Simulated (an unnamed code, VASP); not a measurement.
## Cross-check of Sb2Se3 (Antimonselite) between VASP and the unnamed code

Wanted: the spread between two codes on one cell, functional and k mesh. The cell is taken from a series of runs on this material, whose earlier steps may have relaxed, scaled, displaced or heated it; both programs get it as it stands.

Main program and level: unnamed code; plane waves, with VASP 6.6.1 beside it; PBE.

## (1) Starting point

The structure is orthorhombic, space group Pnma (No. 62). Conventional cell: a = 12.833 Å, b = 4.032 Å, c = 11.546 Å, α = 90.00°, β = 90.00°, γ = 90.00°. Nearest to Sb lie 6 Se at 2.70 to 3.26 Å. Sb has 5 Se at 2.62 to 3.04 Å nearest. Nearest to Se lie 5 Sb at 2.62 to 3.24 Å. Nearest to Se lie 3 Sb at 2.71 to 3.26 Å. Se has 3 Sb at 2.70 to 2.82 Å nearest. Farther neighbours and most contacts between anions are not listed.

## (2) VASP: relaxation of cell and atoms, PBE

The relaxed volume is the usual yardstick between codes: in a stiff, nearly cubic crystal its relative difference is about their pressure difference at one cell divided by the bulk modulus.

Lines of VASP's logs that name or quote its potential files are left out.

Input file INCAR:

```
SYSTEM = Sb2Se3
PREC = Accurate
ENCUT = 500
EDIFF = 1E-07
NELM = 120
ISMEAR = 0
SIGMA = 0.02
LREAL = .FALSE.
ALGO = Normal
GGA = PE
NBANDS = 76
LORBIT = 11
LWAVE = .FALSE.
LCHARG = .FALSE.
ISIF = 3
IBRION = 2
NSW = 80
EDIFFG = -0.005
LASPH = .TRUE.
GGA_COMPAT = .FALSE.
NELMIN = 4
EFERMI = MIDGAP
KPAR = 4
```

Input file POSCAR:

```
Sb2Se3
1.0
   12.8327358178      0.0000000000      0.0000000000
    0.0000000000      4.0317541214      0.0000000000
    0.0000000000      0.0000000000     11.5462132565
Sb Se
8 12
Direct
    0.0360081343      0.2500000000      0.3318769380
    0.9639918657      0.7500000000      0.6681230620
    0.4639918657      0.7500000000      0.8318769380
    0.5360081343      0.2500000000      0.1681230620
    0.1371789281      0.7500000000      0.0370271686
    0.8628210719      0.2500000000      0.9629728314
    0.3628210719      0.2500000000      0.5370271686
    0.6371789281      0.7500000000      0.4629728314
    0.0474676659      0.2500000000      0.8670577279
    0.9525323341      0.7500000000      0.1329422721
    0.4525323341      0.7500000000      0.3670577279
    0.5474676659      0.2500000000      0.6329422721
    0.1274769138      0.7500000000      0.4521529431
    0.8725230862      0.2500000000      0.5478470569
    0.3725230862      0.2500000000      0.9521529431
    0.6274769138      0.7500000000      0.0478470569
    0.2041653553      0.2500000000      0.1909280723
    0.7958346447      0.7500000000      0.8090719277
    0.2958346447      0.7500000000      0.6909280723
    0.7041653553      0.2500000000      0.3090719277
```

Input file KPOINTS:

```
Automatic mesh
0
Gamma
2 6 2
0 0 0
```

PAW data sets: Sb and Se (PBE family, release 64).

Started as:

```sh
$ mpirun -np 4 vasp_std
```

Numbers of over 12 decimals in the logs are rounded to 6 here.

What it wrote:

```text
[banner, memory and clock lines left out]
running    4 mpi-ranks, on    1 nodes
 distrk:  each k-point on    1 cores,    4 groups
 distr:  one band on    1 cores,    1 groups

 POSCAR found type information on POSCAR SbSe
 POSCAR found :  2 types and      20 ions
|                                                                             |
|               ----> ADVICE to this user running VASP <----                  |
|                                                                             |
|     You have a (more or less) 'large supercell' and for larger cells it     |
|     might be more efficient to use real-space projection operators.         |
|     Therefore, try LREAL= Auto in the INCAR file.                           |
|     Mind: For very accurate calculation, you might also keep the            |
|     reciprocal projection scheme (i.e. LREAL=.FALSE.).                      |
|                                                                             |

 LDA part: xc-table for (Slater+PW92), standard interpolation
 POSCAR, INCAR and KPOINTS ok, starting setup
 FFT: planning ... GRIDC
 FFT: planning ... GRID_SOFT
 FFT: planning ... GRID
 WAVECAR not read
 entering main loop
       N       E                     dE             d eps       ncg     rms          rms(c)
DAV:   1     0.659256582898E+03    0.65926E+03   -0.40003E+04  2432   0.117E+03
DAV:   2    -0.415824286711E+01   -0.66341E+03   -0.63300E+03  2972   0.198E+02
DAV:   3    -0.807120666275E+02   -0.76554E+02   -0.74848E+02  3008   0.732E+01
DAV:   4    -0.827876939958E+02   -0.20756E+01   -0.20496E+01  2968   0.125E+01
DAV:   5    -0.828491006954E+02   -0.61407E-01   -0.61258E-01  3176   0.202E+00    0.118E+01
DAV:   6    -0.804040630435E+02    0.24450E+01   -0.44318E+00  2700   0.555E+00    0.795E+00
DAV:   7    -0.804136425011E+02   -0.95795E-02   -0.13886E+00  2872   0.278E+00    0.275E+00
DAV:   8    -0.804095584880E+02    0.40840E-02   -0.69257E-02  3040   0.827E-01    0.116E+00
DAV:   9    -0.804134385680E+02   -0.38801E-02   -0.15818E-02  2928   0.453E-01    0.222E-01
DAV:  10    -0.804139585118E+02   -0.51994E-03   -0.25722E-03  2856   0.165E-01    0.112E-01
DAV:  11    -0.804143151099E+02   -0.35660E-03   -0.44004E-04  3056   0.631E-02    0.603E-02
DAV:  12    -0.804144829492E+02   -0.16784E-03   -0.14706E-04  2720   0.372E-02    0.175E-02
DAV:  13    -0.804145266035E+02   -0.43654E-04   -0.50157E-05  2768   0.215E-02    0.109E-02
DAV:  14    -0.804145318444E+02   -0.52410E-05   -0.48079E-06  3024   0.616E-03    0.397E-03
DAV:  15    -0.804145333603E+02   -0.15158E-05   -0.25262E-06  2680   0.440E-03    0.147E-03
DAV:  16    -0.804145336605E+02   -0.30020E-06   -0.17989E-07  2112   0.121E-03    0.706E-04
DAV:  17    -0.804145338089E+02   -0.14847E-06   -0.12892E-07  1956   0.102E-03    0.489E-04
DAV:  18    -0.804145337816E+02    0.27362E-07   -0.13131E-08  1468   0.335E-04
   1 F= -.80414534E+02 E0= -.80414534E+02  d E =-.804145E+02
[... from here on, the cycles between the ionic steps are left out ...]
   2 F= -.80414899E+02 E0= -.80414899E+02  d E =-.364938E-03
   3 F= -.80414899E+02 E0= -.80414899E+02  d E =-.365015E-03
   4 F= -.80415102E+02 E0= -.80415102E+02  d E =-.202818E-03
   5 F= -.80415122E+02 E0= -.80415122E+02  d E =-.222969E-03
   6 F= -.80415189E+02 E0= -.80415189E+02  d E =-.674649E-04
   7 F= -.80415191E+02 E0= -.80415191E+02  d E =-.694588E-04
   8 F= -.80415216E+02 E0= -.80415216E+02  d E =-.944658E-04
   9 F= -.80415272E+02 E0= -.80415272E+02  d E =-.560741E-04
  10 F= -.80415314E+02 E0= -.80415314E+02  d E =-.980796E-04
 curvature:  -3.55 expect dE=-0.554E-04 dE for cont linesearch -0.227E-09
 trial: gam= 0.25790 g(F)=  0.145E-04 g(S)=  0.112E-05 ort =-0.857E-07 (trialstep = 0.171E+01)
 search vector abs. value=  0.232E-04
 bond charge predicted
       N       E                     dE             d eps       ncg     rms          rms(c)
DAV:   1    -0.804153297337E+02   -0.15403E-04   -0.20645E-03  2452   0.121E-01    0.251E-02
DAV:   2    -0.804153340034E+02   -0.42697E-05   -0.14702E-04  2880   0.317E-02    0.106E-02
DAV:   3    -0.804153323802E+02    0.16232E-05   -0.71505E-06  2928   0.709E-03    0.576E-03
DAV:   4    -0.804153320340E+02    0.34627E-06   -0.13193E-06  2644   0.329E-03    0.208E-03
DAV:   5    -0.804153322368E+02   -0.20287E-06   -0.35118E-07  2200   0.169E-03    0.987E-04
DAV:   6    -0.804153322616E+02   -0.24812E-07   -0.53834E-08  1348   0.636E-04
  11 F= -.80415332E+02 E0= -.80415332E+02  d E =-.179506E-04
 trial-energy change:   -0.000018  1 .order   -0.000016   -0.000027   -0.000006
 step:   2.0343(harm=  2.2144)  dis= 0.00068  next Energy=   -80.415333 (dE=-0.185E-04)
 reached required accuracy - stopping structural energy minimisation
```

(Part 1 of 2 ends here.)

[Lines on the potential files, build, host, timing and source positions are cut from VASP's logs without a mark.]

[Logs are printed without paths, hosts, clocks, repeated set-up lines and the standing remarks that a program may print on its own settings, such as how far it seeks lower states.]

[Hosts, paths, dates, database ids (printed as entryN), source tags and the programs' standing remarks are cut or masked in the printed files.]

[VASP runs that did not converge can be left out without a line of their own.]
